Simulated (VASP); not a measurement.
# Pd3S (Cmcm) in VASP: single point with r2SCAN

Aim: the single point of Pd3S with r2SCAN.

Everything below comes from runs of VASP 6.6.1. Logs are shortened: lines on timing, memory, paths and dates and some standing lists are left out, and cuts for length are marked.

## Step 1: The cell of the first run

It takes space group Cmcm (No. 63, orthorhombic). The conventional cell has a = 7.369 Å, b = 5.350 Å, c = 6.416 Å, α = 90.00°, β = 90.00°, γ = 90.00°. Pd (site symmetry m) has 2 S at 2.34 to 2.40 Å and 7 Pd at 2.80 to 2.88 Å within 3.1 Å. Pd (site symmetry 2/m) has 2 S at 2.30 Å and 8 Pd at 2.84 to 2.88 Å within 3.0 Å. Within 3.0 Å of S (site symmetry m2m) lie 6 Pd at 2.30 to 2.40 Å.

## Step 2: Single point, r2SCAN

POSCAR

```
Pd3S
1.0
    3.6843544517     -2.6752412418      0.0000000000
    3.6843544517      2.6752412418      0.0000000000
    0.0000000000      0.0000000000      6.4163416100
Pd S
6 2
Direct
    0.9593595600      0.6511543400      0.7500000000
    0.3488456600      0.0406404400      0.7500000000
    0.5000000000      0.5000000000      0.0000000000
    0.5000000000      0.5000000000      0.5000000000
    0.6511543400      0.9593595600      0.2500000000
    0.0406404400      0.3488456600      0.2500000000
    0.1916922700      0.8083077300      0.2500000000
    0.8083077300      0.1916922700      0.7500000000
```

INCAR.step1

```
SYSTEM = Pd3S
PREC = Accurate
ENCUT = 520
ISMEAR = 0
SIGMA = 0.1
LREAL = .FALSE.
LASPH = .TRUE.
NELM = 100
NBANDS = 46
GGA = PE
ALGO = Normal
EDIFF = 1E-4
LWAVE = .TRUE.
LCHARG = .FALSE.
```

INCAR.step2

```
SYSTEM = Pd3S
PREC = Accurate
ENCUT = 520
EDIFF = 1E-7
ISMEAR = 0
SIGMA = 0.1
LREAL = .FALSE.
LASPH = .TRUE.
NELM = 100
ALGO = Normal
ISIF = 2
LWAVE = .FALSE.
LCHARG = .FALSE.
METAGGA = R2SCAN
LMIXTAU = .TRUE.
NBANDS = 46
ISTART = 1
```

KPOINTS

```
Automatic mesh
0
G
  4 4 4
  0 0 0
```

Potentials or basis: VASP PAW PBE potentials, release 64 (Pd, S).

Launch:

```bash
> cat potpaw_PBE.64/Pd/POTCAR potpaw_PBE.64/S/POTCAR > POTCAR
> cp INCAR.step1 INCAR
> mpirun -np 1 vasp_std > vasp.out
> cp INCAR.step2 INCAR
> mpirun -np 1 vasp_std > vasp.out
```

OUTCAR:

```text
SYSTEM = Pd3S
   PREC = Accurate
   ENCUT = 520
   EDIFF = 1E-7
   ISMEAR = 0
   LREAL = .FALSE.
   LASPH = .TRUE.
   NELM = 100
   ISIF = 2
   METAGGA = R2SCAN
   ISTART = 1

 ion  position               nearest neighbor table
   1  0.959  0.651  0.750-   8 2.34   8 2.40   2 2.80   2 2.80   3 2.84   4 2.84   2 2.87   4 2.88
                             3 2.88
   2  0.349  0.041  0.750-   8 2.34   8 2.40   1 2.80   1 2.80   4 2.84   3 2.84   1 2.87   3 2.88
                             4 2.88
   3  0.500  0.500  0.000-   7 2.30   8 2.30   6 2.84   2 2.84   5 2.84   1 2.84   1 2.88   2 2.88
                             5 2.88   6 2.88   4 3.21   4 3.21
   4  0.500  0.500  0.500-   7 2.30   8 2.30   6 2.84   2 2.84   5 2.84   1 2.84   1 2.88   2 2.88
                             5 2.88   6 2.88   3 3.21   3 3.21
   5  0.651  0.959  0.250-   7 2.34   7 2.40   6 2.80   6 2.80   4 2.84   3 2.84   6 2.87   3 2.88
                             4 2.88
   6  0.041  0.349  0.250-   7 2.34   7 2.40   5 2.80   5 2.80   3 2.84   4 2.84   5 2.87   4 2.88
                             3 2.88
   7  0.192  0.808  0.250-   3 2.30   4 2.30   6 2.34   5 2.34   6 2.40   5 2.40
   8  0.808  0.192  0.750-   3 2.30   4 2.30   2 2.34   1 2.34   2 2.40   1 2.40

  LATTYP: Found a base centered orthorhombic cell.
 ALAT       =     5.3504824836
 B/A-ratio  =     1.3772045654
 C/A-ratio  =     1.1992080396

  Lattice vectors:

 A1 = (  -3.6843544517,  -2.6752412418,   0.0000000000)
 A2 = (   3.6843544517,  -2.6752412418,   0.0000000000)
 A3 = (   0.0000000000,   0.0000000000,   6.4163416100)

Analysis of symmetry for initial positions (statically):
=====================================================================
 Subroutine PRICEL returns:
 Original cell was already a primitive cell.

 Routine SETGRP: Setting up the symmetry group for a
 base centered orthorhombic supercell.

 Subroutine GETGRP returns: Found  8 space group operations
 (whereof  4 operations were pure point group operations)
 out of a pool of  8 trial point group operations.

The static configuration has the point symmetry C_2h.
 The point group associated with its full space group is D_2h.

Analysis of symmetry for dynamics (positions and initial velocities):
=====================================================================
 Subroutine PRICEL returns:
 Original cell was already a primitive cell.

 Routine SETGRP: Setting up the symmetry group for a
 base centered orthorhombic supercell.

 Subroutine GETGRP returns: Found  8 space group operations
 (whereof  4 operations were pure point group operations)
 out of a pool of  8 trial point group operations.

The dynamic configuration has the point symmetry C_2h.
 The point group associated with its full space group is D_2h.

 Subroutine INISYM returns: Found  8 space group operations
 (whereof  4 operations are pure point group operations),
 and found     1 'primitive' translations

----------------------------------------------------------------------------------------

                                     Primitive cell

  volume of cell :     126.4858

  direct lattice vectors                    reciprocal lattice vectors
     3.684354452 -2.675241242  0.000000000     0.135708984 -0.186899033  0.000000000
     3.684354452  2.675241242  0.000000000     0.135708984  0.186899033  0.000000000
     0.000000000  0.000000000  6.416341610     0.000000000  0.000000000  0.155852051

  length of vectors
     4.553172897  4.553172897  6.416341610     0.230972242  0.230972242  0.155852051

  position of ions in fractional coordinates (direct lattice)
     0.959359560  0.651154340  0.750000000
     0.348845660  0.040640440  0.750000000
     0.500000000  0.500000000  0.000000000
     0.500000000  0.500000000  0.500000000
     0.651154340  0.959359560  0.250000000
     0.040640440  0.348845660  0.250000000
     0.191692270  0.808307730  0.250000000
     0.808307730  0.191692270  0.750000000

  ion indices of the primitive-cell ions
   primitive index   ion index
                 1           1
                 2           2
                 3           3
                 4           4
                 5           5
                 6           6
                 7           7
                 8           8

----------------------------------------------------------------------------------------

 KPOINTS: Automatic mesh

Automatic generation of k-mesh.
 Grid dimensions read from file:
 generate k-points for:    4    4    4

 Generating k-lattice:

  Cartesian coordinates                     Fractional coordinates (reciprocal lattice)
     0.033927246 -0.046724758  0.000000000     0.250000000  0.000000000  0.000000000
     0.033927246  0.046724758  0.000000000     0.000000000  0.250000000  0.000000000
     0.000000000  0.000000000  0.038963013     0.000000000  0.000000000  0.250000000

  Length of vectors
     0.057743061  0.057743061  0.038963013

  Shift w.r.t. Gamma in fractional coordinates (k-lattice)
     0.000000000  0.000000000  0.000000000

 Subroutine IBZKPT returns following result:
 ===========================================

 Found     21 irreducible k-points:

 Following reciprocal coordinates:
            Coordinates               Weight
  0.000000  0.000000  0.000000      1.000000
  0.250000 -0.000000  0.000000      4.000000
  0.500000 -0.000000  0.000000      2.000000
  0.250000  0.250000  0.000000      2.000000
  0.500000  0.250000  0.000000      4.000000
 -0.250000  0.250000  0.000000      2.000000
[... 13 lines left out ...]
 -0.250000  0.250000  0.500000      2.000000
  0.500000  0.500000  0.500000      1.000000
   k-points           NKPTS =     21   k-points in BZ     NKDIM =     21   number of bands    NBANDS=     46
   number of dos      NEDOS =    301   number of ions     NIONS =      8
   total plane-waves  NPLWV =  62208
   dimension x,y,z NGX =    36 NGY =   36 NGZ =   48
   dimension x,y,z NGXF=    72 NGYF=   72 NGZF=   96
   ions per type =               6   2
   NGX,Y,Z   is equivalent  to a cutoff of  13.14, 13.14, 12.44 a.u.
   NGXF,Y,Z  is equivalent  to a cutoff of  26.29, 26.29, 24.87 a.u.
 SYSTEM =  Pd3S
   PREC   = accura    normal or accurate (medium, high low for compatibility)
   ISTART =      1    job   : 0-new  1-cont  2-samecut
   ICHARG =      0    charge: 1-file 2-atom 10-const
   ISPIN  =      1    spin polarized calculation?
   LNONCOLLINEAR =      F non collinear calculations
   LSORBIT =      F    spin-orbit coupling
   LASPH  =      T    aspherical Exc in radial PAW
   ENCUT  =  520.0 eV  38.22 Ry    6.18 a.u.   8.47  8.47 11.93*2*pi/ulx,y,z
   NELM   =    100;   NELMIN=  2; NELMDL=  0     # of ELM steps
   EDIFF  = 0.1E-06   stopping-criterion for ELM
   LREAL  =      F    real-space projection
   EDIFFG = 0.1E-05   stopping-criterion for IOM
   NSW    =      0    number of steps for IOM
   IBRION =     -1    ionic relax: 0-MD 1-quasi-New 2-CG
   NFREE  =      0    steps in history (QN), initial steepest desc. (CG)
   ISIF   =      2    stress and relaxation
   ISYM   =      2    0-nonsym 1-usesym 2-fastsym
   POTIM  = 0.5000    time-step for ionic-motion
   TEBEG  =    0.0;   TEEND  =   0.0 temperature during run
   PSTRESS=    0.0 pullay stress
   NELECT =      72.0000    total number of electrons
   NUPDOWN=      -1.0000    fix difference up-down
   EMIN   =  10.00;   EMAX   =-10.00  energy-range for DOS
   EFERMI =   0.00;   METHOD = LEGACY
   ISMEAR =     0;   SIGMA  =   0.10  broadening in eV -4-tet -1-fermi 0-gaus
   EFERMI_NEDOS =   21; number of points for ismear=-14 and -15
   IALGO  =     38    algorithm
   IMIX   =      4    mixing-type and parameters
     AMIX     =   0.40;   BMIX     =  1.00
     AMIX_MAG =   1.60;   BMIX_MAG =  1.00
  volume/ion in A,a.u.               =      15.81       106.70
  Fermi-wavevector in a.u.,A,eV,Ry     =   1.356766  2.563917 25.045806  1.840815
  Thomas-Fermi vector in A             =   2.483742
   LORBIT       =      0    0 simple, 1 ext, 2 COOP (PROOUT), +10 PAW based schemes
   METAGGA = R2SCAN    functional components
   LHFCALC =     F    Hartree Fock is set to
   AEXX    =    0.0000 exact exchange contribution
   IVDW    =     0    specifies the selected vdW correction
   LEPSILON=     F    determine dielectric tensor
   LRPA    =     F    only Hartree local field effects (RPA)
 non-spin polarized calculation
 Gauss-broadening in eV      SIGMA  =   0.10
  energy-cutoff  :      520.00
  volume of cell :      126.49
 maximum number of plane-waves:      3427
 NGX is ok and might be reduce to    36
   NGX = 17   NGY = 17   NGZ = 23

 number of electron      71.9999973 magnetization

 Free energy of the ion-electron system (eV)
  ---------------------------------------------------
  ext. energy  EPLUGINS =         0.00000000
  ---------------------------------------------------
  free energy    TOTEN  =      -155.92817669 eV

  energy without entropy =     -155.91309733  energy(sigma->0) =     -155.92063701

 E-fermi :   8.6726     XC(G=0): -12.9518

 val. band max:        8.6481613866   @ k =   0.2500  -0.0000   0.0000
 cond. band min:       8.6777251786   @ k =   0.2500  -0.0000   0.0000
 fundamental gap:      0.0295637920
 Fermi energy:         8.6725687081

 k-point     1 :       0.0000    0.0000    0.0000
  band No.  band energies     occupation
      1      -7.2073      2.00000
      2      -6.5230      2.00000
      3       1.1477      2.00000
      4       1.8559      2.00000
      5       2.0481      2.00000
      6       2.7589      2.00000
[... 38 lines left out ...]
     45      16.3672      0.00000
     46      16.3808      0.00000

 k-point     2 :       0.2500   -0.0000    0.0000
  band No.  band energies     occupation
      1      -7.0039      2.00000
      2      -6.4708      2.00000
      3       1.0212      2.00000
      4       1.6701      2.00000
      5       1.9896      2.00000
      6       2.3568      2.00000
[... 923 lines left out ...]
 k-point    21 :       0.5000    0.5000    0.5000
  band No.  band energies     occupation
      1      -6.3635      2.00000
      2      -6.3635      2.00000
      3       1.2583      2.00000
      4       1.2583      2.00000
      5       1.5454      2.00000
      6       1.5454      2.00000
[... 38 lines left out ...]
     45      16.3297      0.00000
     46      16.3297      0.00000

------------------------ aborting loop because EDIFF is reached ----------------------------------------

  FORCE on cell =-STRESS in cart. coord.  units (eV):
  Direction    XX          YY          ZZ          XY          YZ          ZX
  --------------------------------------------------------------------------------------
  -------------------------------------------------------------------------------------
  Total       -0.0503982     -0.0415864      0.1040077      0.0000000      0.0000000      0.0000000
  in kB       -0.6383870     -0.5267683      1.3174505      0.0000000      0.0000000      0.0000000
  external PRESSURE =       0.0507651 kB  Pullay stress =       0.0000000 kB

 VOLUME and BASIS-vectors are now :
 -----------------------------------------------------------------------------
  energy-cutoff  :      520.00
  volume of cell :      126.49
      direct lattice vectors                 reciprocal lattice vectors
     3.684354452 -2.675241242  0.000000000     0.135708984 -0.186899033  0.000000000
     3.684354452  2.675241242  0.000000000     0.135708984  0.186899033  0.000000000
     0.000000000  0.000000000  6.416341610     0.000000000  0.000000000  0.155852051

 POSITION                                       TOTAL-FORCE (eV/Angst)
 -----------------------------------------------------------------------------------
      5.93370     -0.82452      4.81226         0.052056     -0.002028     -0.000000
      1.43500     -0.82452      4.81226        -0.052056     -0.002028      0.000000
      3.68435      0.00000      0.00000        -0.000000      0.000000     -0.000000
      3.68435      0.00000      3.20817        -0.000000      0.000000     -0.000000
      5.93370      0.82452      1.60409         0.052056      0.002028     -0.000000
      1.43500      0.82452      1.60409        -0.052056      0.002028      0.000000
      3.68435      1.64960      1.60409         0.000000     -0.024043     -0.000000
      3.68435     -1.64960      4.81226         0.000000      0.024043      0.000000
 -----------------------------------------------------------------------------------
    total drift:                               -0.000000      0.000000     -0.000000

  FREE ENERGIE OF THE ION-ELECTRON SYSTEM (eV)
  ---------------------------------------------------
  free  energy   TOTEN  =      -155.9281766902 eV

  energy  without entropy=     -155.9130973348  energy(sigma->0) =     -155.92063701
```

It took 12 min on 1 thread of AMD EPYC 7R13, shared host; peak memory 0.27 GiB.

Results:

- Free energy: -155.9282 eV
- Pressure: 0.0 GPa
- Largest force: 0.052 eV/Å
- Band gap on the k mesh: zero (bands 36 and 37 overlap by 0.97 eV)

Forces on the atoms (eV/Å):
```
Pd   0.052 -0.002  0.000
Pd  -0.052 -0.002  0.000
Pd   0.000  0.000  0.000
Pd   0.000  0.000  0.000
Pd   0.052  0.002  0.000
Pd  -0.052  0.002  0.000
S    0.000 -0.024  0.000
S    0.000  0.024  0.000
```

Stress tensor (GPa, compression positive):
```
-0.06  0.00  0.00
 0.00 -0.05  0.00
 0.00  0.00  0.13
```

Levels at points of the mesh, in eV from the Fermi level:
```
           k point  band 32  band 33  band 34  band 35  band 36  band 37  band 38  band 39  band 40  band 41
(0.00, 0.00, 0.00)    -1.15    -0.78    -0.46    -0.41    -0.07     0.67     0.80     1.43     1.85     3.08
(0.50, 0.00, 0.00)    -1.17    -0.98    -0.78    -0.52    -0.41     0.31     0.90     2.17     3.89     4.22
(0.50, 0.50, 0.00)    -1.20    -1.20    -1.06    -0.78    -0.54     0.27     1.08     1.24     1.44     2.79
(0.00, 0.00, 0.50)    -1.26    -0.98    -0.98     0.46     0.46     0.49     0.49     2.22     2.22     4.71
(0.50, 0.00, 0.50)    -1.29    -0.98    -0.98    -0.35    -0.35     0.24     0.24     2.26     2.26     4.93
(0.50, 0.50, 0.50)    -0.95    -0.92    -0.92    -0.73    -0.73    -0.51    -0.51     2.68     2.68     4.65
```

Caveat: the k points lie up to 0.36 Å⁻¹ apart, too coarse for converged energies and pressures of a metal; the PAW data sets were made with another functional, which shifts forces and pressure a little.
